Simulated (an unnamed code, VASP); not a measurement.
# Y in two plane-wave programs, part 2 of 2

Aim: how closely do two programs agree when they are given the same cell, functional and k mesh? The cell is taken from a series of runs on this material, whose earlier steps may have relaxed, scaled, displaced or heated it; both programs get it as it stands.

VASP 6.6.1 and the unnamed code.

So far: Set-up; the unnamed code: zone-centre phonons, PBEsol, pair 1; VASP: zone-centre phonons, PBEsol, pair 1.

## (4) Comparison

Known differences besides the potentials themselves: the cutoff is 420 eV in the unnamed code and 500 eV in VASP; the unnamed code makes its cores anew for this functional, VASP keeps those of its PBE data sets. Total energies have different zeros and are not compared.

Both answers:

```csv
quantity,unnamed code,VASP,difference
optical mode 1 to 2 (cm⁻¹),87.1,87.2,-0.13 %
optical mode 3 (cm⁻¹),148.9,148.5,+0.31 %
```

Modes are paired by rising frequency, not by their patterns, so a pair may set unlike modes beside each other; they are those without the splitting of longitudinal modes.

## (5) the unnamed code: zone-centre phonons, PBEsol, pair 2

Second derivatives magnify differences that forces hide, and they need a tight electronic threshold. The cell compared in this pair holds 61.92 Å³, against 61.71 Å³ for the pair before.

The cell is taken from a series of runs on this material, whose earlier steps may have relaxed, scaled, displaced or heated it; both programs get it as it stands.

Input file input.yaml:

```yaml
crystal:
  lattice:
    - [3.6152370916, 0.0, 0.0]
    - [-1.8076185458, 3.130887162, 0.0]
    - [0.0, 0.0, 5.4703233888]
  atoms:
    - { symbol: "Y", position: [0.3333333337, 0.6666666663, 0.25] }
    - { symbol: "Y", position: [0.6666666663, 0.3333333337, 0.75] }
kpoints:
  mp_grid: { grid: [15, 15, 8] }
hamiltonian:
  xc: pbesol
  pseudopotentials: { kind: paw, paw: { folder: soft_1 }, xc_functional: pbe }
scf:
  occupations: { method: methfessel_paxton, width: 0.2 }
output:
  eigenvalues: true
phonons:
  method: dfpt
```

The run is started by

```bash
$ dft run input.yaml --threads 4 --pin off --max-ram 10240MiB --backend cpu --events-out ev --progress --plain --runs-dir out
```

Numbers of over 12 decimals in the logs are rounded to 6 here.

Log:

```text
[...]
Crystal: 2 atoms, lattice volume = 61.918 Å³
Basis set: ecut = 420 eV, 1183 PW (Γ), exchange–correlation on 50×50×80 points (8 copies of the dense FFT grid, shifted against one another)
Bands: 15, of which v1, the nominal top of the filled ones, is band 11 counted from 1 (10 counted from 0)
Symmetry: 24 space group operations
k-points: 320 of 1800 (irreducible under 4 space group operations, time reversal used)
[...]
k-point 1: bands = [... 7 lower, -12.1537, 5.3145, 7.9867, 11.1312, 11.5721, 11.5721, 12.2019, 12.2728]
  k-point 2: bands = [... 7 lower, -12.2093, 5.6478, 7.7940, 10.8778, 11.4509, 11.4509, 11.8856, 12.0052]
  k-point 319: bands = [... 7 lower, -12.2610, 8.5629, 8.5629, 10.0985, 10.0985, 10.7185, 10.7185, 12.5482]
[...]
ASR residual: 3.473e-5 → 0.000e0 eV/Å²; symmetrization residual: 1.892e-13 eV/Å²
  ASR residual per site (eV/Å²): 3.47e-5 3.47e-5
  Γ frequencies (cm⁻¹): 0.00 0.00 0.00 94.63 94.63 167.90
[...]
[key lines of the parts left out:]
SCF converged after 8 iterations
Free energy (F): -7590.181084 eV
Fermi energy:    9.924088 eV
```

The job ended after 72 s (4 threads of Intel Xeon at 2.50GHz (Skylake/Cascade Lake), shared host; peak memory 1.1 GiB).

## (6) VASP: zone-centre phonons, PBEsol, pair 2

The same cell, functional, mesh and smearing now go to VASP, with its own data sets.

Input file INCAR:

```
SYSTEM = Y
PREC = Accurate
ENCUT = 500
EDIFF = 1E-08
NELM = 120
ISMEAR = 1
SIGMA = 0.2
LREAL = .FALSE.
ALGO = Normal
GGA = PS
NBANDS = 17
LASPH = .TRUE.
LORBIT = 11
LWAVE = .FALSE.
LCHARG = .FALSE.
ISIF = 2
IBRION = 8
GGA_COMPAT = .FALSE.
KPAR = 2
```

Input file POSCAR:

```
Y
1.0
    3.6152370916      0.0000000000      0.0000000000
   -1.8076185458      3.1308871620      0.0000000000
    0.0000000000      0.0000000000      5.4703233888
Y
2
Direct
    0.3333333322      0.6666666656      0.2500000000
    0.6666666656      0.3333333322      0.7500000000
```

Input file KPOINTS:

```
Automatic mesh
0
Gamma
15 15 8
0 0 0
```

Potentials, in the order of the species: Y_sv (PBE family, release 64).

The run is started by

```bash
$ mpirun -np 2 vasp_std
```

Log:

```text
[banner, memory and clock lines left out]
running    2 mpi-ranks, on    1 nodes
[...]
[... a notice as in an earlier step ...]

 LDA part: xc-table for (Slater+PW92), standard interpolation
 POSCAR, INCAR and KPOINTS ok, starting setup
[...]
entering main loop
       N       E                     dE             d eps       ncg     rms          rms(c)
DAV:   1     0.852396976756E+02    0.85240E+02   -0.11253E+04  4598   0.120E+03
DAV:   2    -0.703626489178E+01   -0.92276E+02   -0.90883E+02  5817   0.264E+02
DAV:   3    -0.138896152233E+02   -0.68534E+01   -0.68060E+01  8136   0.438E+01
DAV:   4    -0.140580688352E+02   -0.16845E+00   -0.16837E+00  5508   0.705E+00
[...]
DAV:  15    -0.136341203688E+02    0.87623E-07   -0.14224E-08  4052   0.114E-03    0.121E-03
DAV:  16    -0.136341203846E+02   -0.15810E-07   -0.25278E-09  3040   0.412E-04    0.174E-04
DAV:  17    -0.136341203762E+02    0.84037E-08   -0.38883E-10  2943   0.148E-04
   1 F= -.13634120E+02 E0= -.13634171E+02  d E =0.150449E-03
[...]
RMM:  17    -0.259878195063E+00    0.10409E-06   -0.18965E-06 49313   0.130E-03    0.303E-04
RMM:  18    -0.259878349357E+00   -0.15429E-06   -0.11330E-06 47888   0.117E-03    0.390E-04
RMM:  19    -0.259878211606E+00    0.13775E-06   -0.52356E-07 47023   0.106E-03    0.348E-04
 first order change of Fermi-energy   0.40776E-04
 force on displaced ion       1 direction 1 :  -1.472   0.000   0.000
 Linear response progress:
  Degree of freedom:   2/  2
       N       E                     dE             d eps       ncg     rms          rms(c)
RMM:   1    -0.308844686037E+00   -0.30884E+00    0.42090E+00  7681   0.108E+01
RMM:   2    -0.299354996863E+00    0.94897E-02   -0.20076E-01 11386   0.199E+00    0.332E-01
RMM:   3    -0.301758774196E+00   -0.24038E-02   -0.14705E-02 12615   0.592E-01    0.179E-01
RMM:   4    -0.302448907829E+00   -0.69013E-03   -0.22441E-03 14517   0.234E-01    0.488E-02
[...]
RMM:  13    -0.302003390367E+00   -0.47318E-06   -0.20511E-06 16309   0.140E-03    0.371E-04
RMM:  14    -0.302003137624E+00    0.25274E-06   -0.10086E-06 15993   0.118E-03    0.367E-04
RMM:  15    -0.302002579344E+00    0.55828E-06   -0.58886E-07 16014   0.102E-03    0.328E-04
 first order change of Fermi-energy   0.51041E-04
 force on displaced ion       1 direction 3 :   0.000   0.000  -4.590
 Linear response finished
```

Parts of OUTCAR (step 6):

```text
  Total       -0.0537444     -0.0537444      0.5306950      0.0000000      0.0000000     -0.0000000
  in kB       -1.3906784     -1.3906784     13.7321448      0.0000000      0.0000000     -0.0000000
  external PRESSURE =       3.6502627 kB  Pullay stress =       0.0000000 kB

 POSITION                                       TOTAL-FORCE (eV/Angst)
 -----------------------------------------------------------------------------------
     -0.00000      2.08726      1.36758        -0.000000     -0.000000     -0.000000
      1.80762      1.04363      4.10274         0.000000      0.000000      0.000000
 -----------------------------------------------------------------------------------
    total drift:                                0.000003      0.000005      0.000000

[... 1 part as in an earlier step ...]

[... 1 further part left out ...]
```

## (7) Side by side

Both answers:

```csv
quantity,unnamed code,VASP,difference
optical mode 1 to 2 (cm⁻¹),94.6,94.9,-0.27 %
optical mode 3 (cm⁻¹),167.9,167.6,+0.20 %
```

Modes are paired by rising frequency, not by their patterns, so a pair may set unlike modes beside each other; they are those without the splitting of longitudinal modes.

## (8) Results

| Quantity | Value |
| --- | --- |
| r.m.s. difference of the optical zone-centre modes, each program's sorted by frequency (zone-centre phonons, PBEsol, pair 1) | 0.28 cm⁻¹ |
| r.m.s. difference of the optical zone-centre modes, each program's sorted by frequency (zone-centre phonons, PBEsol, pair 2) | 0.28 cm⁻¹ |

**Reading.** The r.m.s. difference of the optical zone-centre modes, each program's sorted by frequency is 0.28 cm⁻¹ (zone-centre phonons, PBEsol, pair 1). How closely two codes agree says nothing of how well the functional describes the real material.

[Lines on the potential files, build, host, timing and source positions are cut from VASP's logs without a mark.]

[Logs are printed without paths, hosts, clocks, repeated set-up lines and the standing remarks that a program may print on its own settings, such as how far it seeks lower states.]

[Hosts, paths, dates, database ids (printed as entryN), source tags and the programs' standing remarks are cut or masked in the printed files.]

[VASP runs that did not converge can be left out without a line of their own.]
